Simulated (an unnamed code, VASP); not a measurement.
# Cross-check of Zr2N2O (P1) between VASP and the unnamed code, part 2 of 2

Aim: how closely do two programs agree when they are given the same cell, functional and k mesh? Of the first pair: The structure shown is the start of the unnamed-code relaxation below; VASP solves that cell, so the two are compared at the walk's first step.

VASP 6.6.1 and the unnamed code.

So far: The structure; the unnamed code: relaxation, PBEsol.

**3. VASP: single point, PBEsol, start cell, pair 1**

Level of this step: PBEsol; plane waves and PAW (Zr_sv, N, O) (VASP).

The same cell, functional, mesh and smearing now go to VASP, with its own data sets.

Lines of VASP's logs that name or quote its potential files are left out.

Input file INCAR:

```
SYSTEM = Zr2N2O
PREC = Accurate
ENCUT = 520
EDIFF = 1E-06
NELM = 120
ISMEAR = -1
SIGMA = 0.01
LREAL = Auto
ALGO = Normal
GGA = PS
NBANDS = 188
LASPH = .TRUE.
LORBIT = 11
LWAVE = .FALSE.
LCHARG = .FALSE.
ISIF = 2
GGA_COMPAT = .FALSE.
EFERMI = MIDGAP
KPAR = 4
```

Input file POSCAR:

```
Zr2N2O
1.0
    8.7802660000      0.0000000000      0.0000000000
   -2.9167240000      8.2902710000      0.0000000000
   -2.9282800000     -4.1421580000      7.1873040000
Zr N O
16 16 8
Direct
    0.0296345155      0.2438790501      0.7827643022
    0.5171065394      0.5106687745      0.0132405698
    0.7486777816      0.2183508957      0.9688628726
    0.2509970678      0.2947433799      0.5370387839
    0.7167632743      0.4749333076      0.7544909746
    0.2201493478      0.9675476765      0.7553544417
    0.0063641392      0.0026643853      0.9913145458
    0.4648070328      0.7464176763      0.7089499762
    0.5382477714      0.2526783262      0.2842189505
    0.4922288706      0.9849959096      0.4939654702
    0.9882138671      0.4857720476      0.4919005791
    0.7810235779      0.0353336005      0.2562034387
    0.2814769981      0.5299115495      0.2509067378
    0.7445322684      0.7117000969      0.4637509419
    0.2511791463      0.7899369561      0.0408153043
    0.9643650790      0.7451012045      0.2066019470
    0.4673240855      0.0137321795      0.7414877679
    0.5102404014      0.5435268836      0.7719635902
    0.9655704237      0.7311811296      0.9581886337
    0.2282795100      0.4896355720      0.4579896718
    0.7718028786      0.5095510452      0.5435022645
    0.9895060761      0.2603220874      0.5341029126
    0.9583966571      0.9699844135      0.7268802043
    0.5481940655      0.7752554773      0.5162796787
    0.2285737021      0.7609705066      0.2730247670
    0.0281316009      0.2711720078      0.0394771113
    0.2706771964      0.0415362321      0.0294210458
    0.4830799725      0.4529604988      0.2221074829
    0.7621489771      0.2720801497      0.2273952792
    0.5335889757      0.9894819959      0.2636596421
    0.7334858334      0.7720163380      0.2396950233
    0.7402901999      0.4661036420      0.0112633332
    0.2588445135      0.5331388217      0.9800609519
    0.2706778857      0.2291537937      0.7635623872
    0.2360002106      0.7269136666      0.7715727622
    0.7283725231      0.9521455722      0.9706973575
    0.7714972297      0.2404528092      0.7230129684
    0.4512307770      0.2249993193      0.4894437469
    0.0507926195      0.0389428582      0.2738864253
    0.0175251848      0.7401068181      0.4709448772
```

Input file KPOINTS:

```
Automatic mesh
0
Gamma
4 4 4
0 0 0
```

The projector-augmented-wave data sets are Zr_sv, N and O (PBE family, release 64).

The run is started by

```sh
$ mpirun -np 4 vasp_std
```

Numbers of over 12 decimals in the logs are rounded to 6 here.

Log:

```text
[banner, memory and clock lines left out]
running    4 mpi-ranks, on    1 nodes
[...]
|                                                                             |
|               ----> ADVICE to this user running VASP <----                  |
|                                                                             |
|     You enforced a specific xc type in the INCAR file but a different       |
|     [... a line on the potential file left out ...]
|     I HOPE YOU KNOW WHAT YOU ARE DOING!                                     |
|                                                                             |

 LDA part: xc-table for (Slater+PW92), standard interpolation
 POSCAR, INCAR and KPOINTS ok, starting setup
[...]
entering main loop
       N       E                     dE             d eps       ncg     rms          rms(c)
DAV:   1     0.336484493626E+04    0.33648E+04   -0.17339E+05 13536   0.172E+03
DAV:   2    -0.117160633893E+03   -0.34820E+04   -0.33561E+04 15696   0.499E+02
DAV:   3    -0.470604100987E+03   -0.35344E+03   -0.35115E+03 17632   0.141E+02
DAV:   4    -0.498082219543E+03   -0.27478E+02   -0.27451E+02 22440   0.336E+01
[...]
DAV:  14    -0.414044714403E+03    0.16475E-05   -0.56184E-05 18344   0.202E-02    0.107E-02
DAV:  15    -0.414044712482E+03    0.19215E-05   -0.81952E-06 14880   0.800E-03    0.413E-03
DAV:  16    -0.414044713045E+03   -0.56353E-06   -0.29880E-06 11440   0.436E-03
   1 F= -.41404471E+03 E0= -.41404471E+03  d E =0.000000E+00
```

From OUTCAR (step 3):

```text
  Total      -12.0070268    -12.0836814    -11.9914686     -0.0330648      0.0132056     -0.0438989
  in kB      -36.7708482    -37.0055987    -36.7232020     -0.1012590      0.0404413     -0.1344380
  external PRESSURE =     -36.8332163 kB  Pullay stress =       0.0000000 kB

 POSITION                                       TOTAL-FORCE (eV/Angst)
 -----------------------------------------------------------------------------------
     -2.74328     -1.22051      5.62597         0.028409     -0.042810      0.057046
      3.01208      4.17874      0.09516         0.043337      0.004797      0.028644
      3.09962     -2.20300      6.96351         0.052438     -0.032937     -0.075511
     -0.22846      0.21900      3.85986        -0.032783      0.037991      0.043076
      2.69876      0.81211      5.42276        -0.076675     -0.074549      0.027513
     -3.10099      4.89244      5.42896        -0.052831     -0.074834      0.016690
     -2.85474     -4.08409      7.12488         0.016947      0.017170     -0.027146
     -0.17197      3.25142      5.09544        -0.040555      0.037334     -0.059726
      3.15669      0.91749      2.04277         0.063017     -0.031748      0.065497
      0.00247      6.11980      3.55028         0.011969     -0.036052     -0.009270
      5.81950      1.98965      3.53544        -0.002060     -0.028303     -0.035108
      6.00430     -0.76831      1.84141         0.041514      0.095508      0.011697
      0.19111      3.35382      1.80334         0.049690      0.086151      0.012295
      3.10337      3.97926      3.33312         0.035128     -0.050813     -0.061098
[...]
-----------------------------------------------------------------------------------
    total drift:                                0.001850     -0.000263     -0.006664

  FREE ENERGIE OF THE ION-ELECTRON SYSTEM (eV)
  ---------------------------------------------------
  free  energy   TOTEN  =      -414.0447130453 eV

  energy  without entropy=     -414.0447130453  energy(sigma->0) =     -414.04471305

[... 2 further parts left out ...]
[key lines of the parts left out:]
E-fermi :   7.7603
```

The run ends at a pressure of -3.68 GPa, with forces up to 0.11 eV/Å.

**4. Differences**

Known differences besides the potentials themselves: the cutoff is 420 eV in the unnamed code and 520 eV in VASP (PREC = Accurate, projectors in real space); the unnamed code makes its cores anew for this functional, VASP keeps those of its PBE data sets. Total energies have different zeros and are not compared.

Forces on 8 of the 40 atoms, those with the largest forces and the largest differences (eV/Å; atoms numbered as in POSCAR):

```csv
atom,"unnamed code x, y, z","VASP x, y, z"
Zr3,"0.058, -0.034, -0.078","0.052, -0.033, -0.076"
Zr5,"-0.084, -0.079, 0.030","-0.077, -0.075, 0.028"
Zr6,"-0.058, -0.087, 0.020","-0.053, -0.075, 0.017"
Zr9,"0.072, -0.033, 0.072","0.063, -0.032, 0.065"
Zr12,"0.042, 0.104, 0.012","0.042, 0.096, 0.012"
Zr13,"0.056, 0.092, 0.013","0.050, 0.086, 0.012"
Zr16,"-0.047, 0.026, -0.107","-0.044, 0.025, -0.094"
N23,"0.042, 0.010, 0.052","0.037, 0.004, 0.041"
```

The forces differ by 5.5 meV/Å r.m.s., which is 14.0 % of the r.m.s. force of 0.039 eV/Å (both taken over all components).

**5. The unnamed code: relaxation, PBEsol**

This run makes the geometry at which the two programs are then compared. The cell compared in this pair holds 513.39 Å³, against 523.17 Å³ for the pair before.

The structure compared here is the end of the unnamed-code relaxation.

This is the run of step 2 again, met here at its other cell.

**6. VASP: single point, PBEsol, relaxed cell, pair 2**

The same cell, functional, mesh and smearing now go to VASP, with its own data sets.

INCAR: that of step 3 with these lines changed.

```diff
@@ -2,3 +2,3 @@
 PREC = Accurate
-ENCUT = 520
+ENCUT = 600
 EDIFF = 1E-06
```

Input file POSCAR:

```
Zr2N2O
1.0
    8.7266895437     -0.0006871770     -0.0007070054
   -2.8995756837      8.2379767494      0.0005835507
   -2.9106663010     -4.1153844225      7.1415741570
Zr N O
16 16 8
Direct
    0.0302337122      0.2441018498      0.7832954009
    0.5167213103      0.5103732635      0.0130787376
    0.7486213912      0.2175771432      0.9679532881
    0.2510251383      0.2949611328      0.5374517029
    0.7159772391      0.4741979209      0.7544789603
    0.2195219067      0.9671173212      0.7554612988
    0.0060090774      0.0025517712      0.9914662091
    0.4642852785      0.7466295118      0.7087115172
    0.5386723577      0.2524253567      0.2848548085
    0.4927187798      0.9853071194      0.4940889466
    0.9885777744      0.4862079039      0.4917138075
    0.7818171679      0.0359954711      0.2561604522
    0.2823139649      0.5308534829      0.2509805926
    0.7446680488      0.7109995643      0.4632995040
    0.2509945513      0.7901773897      0.0410346219
    0.9638894972      0.7451618250      0.2063034976
    0.4671934935      0.0135201565      0.7410111750
    0.5100877119      0.5437550977      0.7724896803
    0.9657166535      0.7312926028      0.9579588981
    0.2280893149      0.4897704328      0.4580117203
    0.7719555603      0.5095076935      0.5435882931
    0.9895727156      0.2605546810      0.5341633185
    0.9584505307      0.9697199463      0.7267479241
    0.5478840281      0.7747678963      0.5158002061
    0.2284864271      0.7609741062      0.2730847151
    0.0282223067      0.2710594384      0.0396519463
    0.2707637415      0.0418585801      0.0297867774
    0.4831683346      0.4527746527      0.2222639122
    0.7620077171      0.2717939563      0.2272066457
    0.5334519729      0.9894887177      0.2635700589
    0.7336188967      0.7721407480      0.2399889499
    0.7401820150      0.4661536156      0.0110567197
    0.2590086146      0.5332412838      0.9803700956
    0.2708438403      0.2293234940      0.7636588940
    0.2358908477      0.7269265643      0.7715603143
    0.7282774885      0.9520364014      0.9704521615
    0.7715555232      0.2404854295      0.7230020758
    0.4515332416      0.2251333651      0.4898731764
    0.0505482197      0.0389946380      0.2737553203
    0.0174436285      0.7400874947      0.4706136957
```

KPOINTS is that of step 3.

The run is started by

```sh
$ mpirun -np 4 vasp_std
```

Log:

```text
[banner, memory and clock lines left out]
running    4 mpi-ranks, on    1 nodes
[...]
[... a notice as in an earlier step ...]

 LDA part: xc-table for (Slater+PW92), standard interpolation
 POSCAR, INCAR and KPOINTS ok, starting setup
[...]
entering main loop
       N       E                     dE             d eps       ncg     rms          rms(c)
DAV:   1     0.365811891604E+04    0.36581E+04   -0.18772E+05 13536   0.192E+03
DAV:   2    -0.784055069369E+02   -0.37365E+04   -0.36007E+04 15544   0.535E+02
DAV:   3    -0.468731406181E+03   -0.39033E+03   -0.38761E+03 17760   0.155E+02
DAV:   4    -0.497652582539E+03   -0.28921E+02   -0.28890E+02 22176   0.359E+01
[...]
DAV:  14    -0.414190987665E+03    0.54964E-05   -0.68786E-05 18688   0.226E-02    0.135E-02
DAV:  15    -0.414190985777E+03    0.18883E-05   -0.10387E-05 15856   0.909E-03    0.406E-03
DAV:  16    -0.414190986403E+03   -0.62556E-06   -0.17922E-06  9528   0.388E-03
   1 F= -.41419099E+03 E0= -.41419099E+03  d E =0.000000E+00
```

From OUTCAR (step 6):

```text
  Total        0.7563099      0.7269462      0.7068364     -0.0082670      0.0127505     -0.0013683
  in kB        2.3602723      2.2686349      2.2058766     -0.0257994      0.0397915     -0.0042701
  external PRESSURE =       2.2782613 kB  Pullay stress =       0.0000000 kB

 POSITION                                       TOTAL-FORCE (eV/Angst)
 -----------------------------------------------------------------------------------
     -2.72386     -1.21268      5.59408        -0.007451      0.010515     -0.006949
      2.99133      4.15026      0.09334        -0.010969     -0.000238     -0.013492
      3.08472     -2.19162      6.91231        -0.002158      0.002785      0.003902
     -0.22899      0.21789      3.83825         0.008303     -0.012757     -0.001495
      2.67710      0.80097      5.38794         0.008626      0.002409     -0.004313
     -3.08743      4.85793      5.39559         0.006860      0.012823     -0.002774
     -2.84079     -4.05925      7.08063        -0.007838     -0.004915      0.005717
     -0.17606      3.23378      5.06142         0.001450     -0.005488      0.014855
      3.13978      0.90682      2.03408        -0.010318     -0.000875     -0.009054
      0.00470      6.08323      3.52880        -0.001615      0.010778      0.007281
      5.78600      1.98110      3.51120         0.003783      0.006221      0.006471
      5.97271     -0.75821      1.82886        -0.000274     -0.007064      0.000318
      0.19390      3.34008      1.79251        -0.009860     -0.006762     -0.001890
      3.08838      3.95003      3.30858        -0.000592      0.004409      0.009051
[...]
-----------------------------------------------------------------------------------
    total drift:                                0.000111     -0.008323     -0.005031

  FREE ENERGIE OF THE ION-ELECTRON SYSTEM (eV)
  ---------------------------------------------------
  free  energy   TOTEN  =      -414.1909864027 eV

  energy  without entropy=     -414.1909864027  energy(sigma->0) =     -414.19098640

[... 2 further parts left out ...]
[key lines of the parts left out:]
E-fermi :   7.9596
```

The run ends at a pressure of 0.23 GPa, with forces up to 0.017 eV/Å.

**7. Differences**

What differs besides the data sets and the points named for the pairs above, as far as they apply: the cutoff is 420 eV in the unnamed code and 600 eV in VASP (PREC = Accurate, projectors in real space); the unnamed code's pressure holds a Pulay correction, VASP's none. Total energies have different zeros and are not compared.

Both answers:

```csv
quantity,unnamed code,VASP,difference
pressure (GPa),0.00,0.23,-0.23
gap on the k mesh (eV),1.676,1.673,+0.003
```

The largest component of a force difference here is 14 meV/Å. A gap on the mesh is an upper bound, since the band edges may lie between its points.

**8. What came out**

```json
{
 "r.m.s. force difference (single point, PBEsol, start cell, pair 1)": "5.5 meV/Å",
 "difference in gap on the k mesh (single point, PBEsol, relaxed cell, pair 2)": "0.0028 eV",
 "r.m.s. force difference (single point, PBEsol, relaxed cell, pair 2)": "6.3 meV/Å"
}
```

The r.m.s. force difference is 6.3 meV/Å (single point, PBEsol, relaxed cell, pair 2), within the 12 meV/Å picked in this series as the mark of a large difference. How closely two codes agree says nothing of how well the functional describes the real material.

[Lines on the potential files, build, host, timing and source positions are cut from VASP's logs without a mark.]

[Logs are printed without paths, hosts, clocks, repeated set-up lines and the standing remarks that a program may print on its own settings, such as how far it seeks lower states.]

[Hosts, paths, dates, database ids (printed as entryN), source tags and the programs' standing remarks are cut or masked in the printed files.]

[VASP runs that did not converge can be left out without a line of their own.]
